The target is a mean miss of 0.5 % or less over the two lattice constants of hexagonal close-packed zirconium. A tighter demand would test little, because the calculations hold the nuclei still, whereas zero-point motion and heat lengthen a lattice by roughly 0.1 to 0.5 % at room temperature. One rule is set beforehand: the first level, PBE with a coarse k mesh and a 300 eV cutoff, is deliberately crude and cannot end the climb, however near it comes.

The measured cell is that of a commercial 99.9 % Zr target, used as a reference in "Chemical Bonding in Epitaxial ZrB2 Studied by X-ray Spectroscopy" (2018, arXiv:1801.08663). It was obtained from peak positions in X-ray diffraction. The paper states neither an uncertainty nor a temperature for it; room temperature is assumed here.

| quantity, as the paper describes it | measured | unit | conditions | method | source |
| --- | --- | --- | --- | --- | --- |
| a from theta/2theta XRD | 3.233 | Å | – | X-ray diffraction | this paper |
| c from theta/2theta XRD | 5.149 | Å | – | X-ray diffraction | this paper |

Both values lie within 0.002 Å of the card values that the paper cites, 3.232 and 5.147 Å. Photoemission showed about 22 at.% oxygen at the surface, a figure that the authors think exaggerated. So much oxygen dissolved throughout the metal should lengthen c visibly, and diffraction shows no such thing.

X-ray absorption (EXAFS) on the same sample disagrees about a, giving 3.254 ± 0.005 Å. The authors attribute such differences to the short-range nature of the probe, and say that oxygen expands the Zr–Zr bonds; their fit for this sample also needed a contribution from zirconium oxide. Yet their other near Zr–Zr distance comes out shorter than in diffraction, 3.160 against 3.180 Å, although a longer a with c almost unchanged would have to lengthen it. The mean of the two distances is nearly the same by either method. This suggests that the fit traded length between two overlapping shells, so diffraction is the better judge of the cell.

All levels were run with VASP 6.6.1, relaxing cell and atoms together. The three rungs of the climb gave the following.

| quantity | unit | measured | PBE, coarse k mesh, 300 eV: value, miss | LDA: value, miss | PBE: value, miss |
| --- | --- | --- | --- | --- | --- |
| lattice constant a | Å | 3.233 | 3.234, +0.001 (0.0 %) | 3.149, −0.084 (−2.6 %) | 3.233, 0.000 |
| lattice constant c | Å | 5.149 | 5.151, +0.002 (0.0 %) | 5.082, −0.067 (−1.3 %) | 5.168, +0.019 (+0.4 %) |

The coarse PBE run is there to show, for about half a minute of CPU time, whether the structure holds and roughly how large it is. It hits both axes almost exactly. Finer settings with the same functional move c by 0.017 Å, however, so the hit on c does not belong to PBE itself. The relaxation also started from a deposited cell almost identical to the measured one and stopped after few steps, within 0.004 Å of the starting c. Memory of the start explains little, though: a restart left the cell where it was, with a stress of only about 0.2 kB, so the hit comes from errors of mesh and cutoff. The next rung has to remove the doubt about mesh and cutoff.

LDA was run with much finer settings, a 15 × 15 × 7 mesh and 600 eV, at a cost of a few minutes of CPU time. It is expected to bind too strongly, and it does: the mean miss is about 2 %, far outside the target. Allowing for vibrations would shorten the measured cell before comparison and reduce the miss, but by no more than about a quarter. Nor is the error uniform, since a is short by twice the percentage of c. What the next rung should cure is the overbinding, by letting the energy depend on the gradient of the density.

PBE with the same mesh and cutoff costs about as much as LDA, as far as these timings can tell. Its mean miss is 0.2 %, which meets the target, and the climb stops here. This is the final relaxation. `ISIF = 3` frees the cell, and the lattice constants are read from the last "direct lattice vectors": the first component of the first vector is a, the third component of the third is c.

Input:

```
=== INCAR ===
PREC = Accurate
ENCUT = 600
EDIFF = 1E-7
ISMEAR = 1
SIGMA = 0.1
LREAL = F
LASPH = T
NELM = 80
ALGO = Normal
ISIF = 3
LWAVE = F
LCHARG = F
GGA = PE
IBRION = 2
NSW = 90
EDIFFG = -0.005
=== KPOINTS ===
Automatic mesh
0
Gamma
  15 15 7
=== POSCAR ===
Zr
1.0
    3.2334570239     -0.0000000000      0.0000000000
   -1.6167285120      2.8002559247      0.0000000000
   -0.0000000000      0.0000000000      5.1664548092
  Zr
     2
Direct
     0.3333333332999970    0.6666666667000030    0.2500000000000000
     0.6666666667000030    0.3333333332999970    0.7500000000000000
=== PAW datasets ===
Zr_sv (PBE set)
[the cell comes from an earlier relaxation]
```

Launched with:

```
mpirun -np 1 vasp_std > vasp.out
```

Printed output ([...] marks what is left out):

```
--- OSZICAR ---
   1 F= -.17042772E+02 E0= -.17042913E+02  d E =-.170428E+02
   2 F= -.17042778E+02 E0= -.17042914E+02  d E =-.532708E-05
--- OUTCAR ---
The static configuration has the point symmetry D_3d.
 Subroutine INISYM returns: Found 24 space group operations
 Found    108 irreducible k-points:
   k-points           NKPTS =    108   k-points in BZ     NKDIM =    108   number of bands    NBANDS=     16
[...]
  in kB       -0.1102457     -0.1102457      0.1245847      0.0000000      0.0000000      0.0000000
  external PRESSURE =      -0.0319689 kB  Pullay stress =       0.0000000 kB
[...]
 VOLUME and BASIS-vectors are now :
  energy-cutoff  :      600.00
  volume of cell :       46.77
      direct lattice vectors                 reciprocal lattice vectors
     3.232736072  0.000000000  0.000000000     0.309335491  0.178594929 -0.000000000
    -1.616368036  2.799631562  0.000000000    -0.000000000  0.357189858  0.000000000
     0.000000000  0.000000000  5.168229751     0.000000000 -0.000000000  0.193489850
[...]
 POSITION                                       TOTAL-FORCE (eV/Angst)
     -0.00000      1.86642      1.29206        -0.000000      0.000000      0.000000
      1.61637      0.93321      3.87617         0.000000     -0.000000     -0.000000
[...]
  FREE ENERGIE OF THE ION-ELECTRON SYSTEM (eV)
  free  energy   TOTEN  =       -17.0427775733 eV
  energy  without entropy=      -17.0431874527  energy(sigma->0) =      -17.04291420
[...]
 reached required accuracy - stopping structural energy minimisation
[...]
```

Time: 76 s of wall time (75 s of CPU time) on 1 MPI rank of AMD EPYC 9R45 (Zen 5), shared host; peak memory 0.2 GiB.

The forces vanish by symmetry, so the stress line is the better sign of convergence. It still shows about 0.1 kB of opposite sign along the two axes, with c inclined to grow. How much that matters can be judged from the earlier relaxation, which began at the deposited cell with looser thresholds.

The input, as changes against the previous one (- removed, + added):

```diff
-INCAR: EDIFF = 1E-7
-INCAR: EDIFFG = -0.005
+INCAR: EDIFF = 1E-6
+INCAR: EDIFFG = -0.01
-POSCAR: 3.23346 -0.00000 0.00000
-POSCAR: -1.61673 2.80026 0.00000
-POSCAR: -0.00000 0.00000 5.16645
+POSCAR: 3.23200 0.00000 0.00000
+POSCAR: -1.61600 2.79899 0.00000
+POSCAR: 0.00000 0.00000 5.14700
-PAW: [the cell comes from an earlier relaxation]
```

Command:

```
mpirun -np 1 vasp_std > vasp.out
```

Output ([...] marks what is left out):

```
--- OSZICAR ---
   1 F= -.17042225E+02 E0= -.17042404E+02  d E =-.170422E+02
   2 F= -.17042334E+02 E0= -.17042460E+02  d E =-.108713E-03
   3 F= -.17042639E+02 E0= -.17042792E+02  d E =-.413807E-03
   4 F= -.17042693E+02 E0= -.17042834E+02  d E =-.536704E-04
--- OUTCAR ---
The static configuration has the point symmetry D_3d.
 Subroutine INISYM returns: Found 24 space group operations
 Found    108 irreducible k-points:
   k-points           NKPTS =    108   k-points in BZ     NKDIM =    108   number of bands    NBANDS=     16
[...]
  in kB       -0.3946099     -0.3946099      0.3849829     -0.0000000     -0.0000000      0.0000000
  external PRESSURE =      -0.1347456 kB  Pullay stress =       0.0000000 kB
[...]
 VOLUME and BASIS-vectors are now :
  energy-cutoff  :      600.00
  volume of cell :       46.78
      direct lattice vectors                 reciprocal lattice vectors
     3.233457024 -0.000000000  0.000000000     0.309266520  0.178555108 -0.000000000
    -1.616728512  2.800255925  0.000000000     0.000000000  0.357110217 -0.000000000
    -0.000000000  0.000000000  5.166454809    -0.000000000 -0.000000000  0.193556324
[...]
 POSITION                                       TOTAL-FORCE (eV/Angst)
     -0.00000      1.86684      1.29161         0.000000      0.000000     -0.000000
      1.61673      0.93342      3.87484        -0.000000     -0.000000      0.000000
[...]
  FREE ENERGIE OF THE ION-ELECTRON SYSTEM (eV)
  free  energy   TOTEN  =       -17.0426926878 eV
  energy  without entropy=      -17.0431157489  energy(sigma->0) =      -17.04283371
[...]
 reached required accuracy - stopping structural energy minimisation
[...]
```

It took 2.1 min of wall time (2.1 min of CPU time) on 1 MPI rank of AMD EPYC 9R45 (Zen 5), shared host; peak memory 0.2 GiB.

Between the ends of the two runs the stress along c fell from about 0.4 to 0.1 kB while c grew by 0.002 Å. The remainder should therefore be worth roughly 0.001 Å, far less than the miss of 0.019 Å. The energy surface is nonetheless shallow: the whole path from the deposited cell to the final one gains only about half a meV per cell of two atoms, which is why small errors of mesh and cutoff can move the minimum of a crude run.

Is the agreement earned? In part. A static cell ought to be slightly smaller than the measured one, so the exact match in a conceals an overestimate, and the true error in c is larger than the table shows. Zirconium is a high-melting metal of modest expansion, which argues for the lower half of the vibrational allowance; the mean miss would then be about 0.3 to 0.5 %, inside the target but with less to spare. At the high end it would be about 0.7 % and fail. Dissolved oxygen cannot excuse the long c, because it would have lengthened the measured axis too. Spin–orbit coupling is also missing, but in a 4d metal its effect on the lattice should be small. A mild bias of PBE along c is the likeliest remaining cause, though not a proven one.

Three further levels were run with the same mesh and cutoff, and with the datasets made for PBE, whose frozen cores were not adapted to the other functionals. None lacks a row. Relaxations with AM05 and RPBE were planned but did not finish in time.

| quantity | unit | measured | PBE+D3(BJ): value, miss | PBEsol: value, miss | r2SCAN: value, miss |
| --- | --- | --- | --- | --- | --- |
| lattice constant a | Å | 3.233 | 3.185, −0.048 (−1.5 %) | 3.186, −0.047 (−1.5 %) | 3.246, +0.013 (+0.4 %) |
| lattice constant c | Å | 5.149 | 5.110, −0.039 (−0.7 %) | 5.114, −0.035 (−0.7 %) | 5.150, +0.001 (0.0 %) |

PBEsol and PBE+D3(BJ) both fall short by about 1.1 % on average. For the latter the reason is plain: the dispersion term adds attraction to a functional that already had the size about right. r2SCAN meets the target with the same mean miss as PBE, but puts its error in a instead of c.

The ratio c/a, from which a uniform expansion drops out, shows this well. It is 1.593 in the measured cell and in the coarse PBE run, 1.599 with PBE and 1.614 with LDA; PBE+D3(BJ) and PBEsol lie between these last two. r2SCAN falls below the measured ratio by about as much as PBE lies above it, and nothing here places one of the two above the other.

PBE at 600 eV meets the target with a mean miss of 0.2 %, all of it in a c axis that is 0.4 % too long. Its size for the cell is largely earned, but the perfect match in a is not, since a static calculation should have come out shorter.
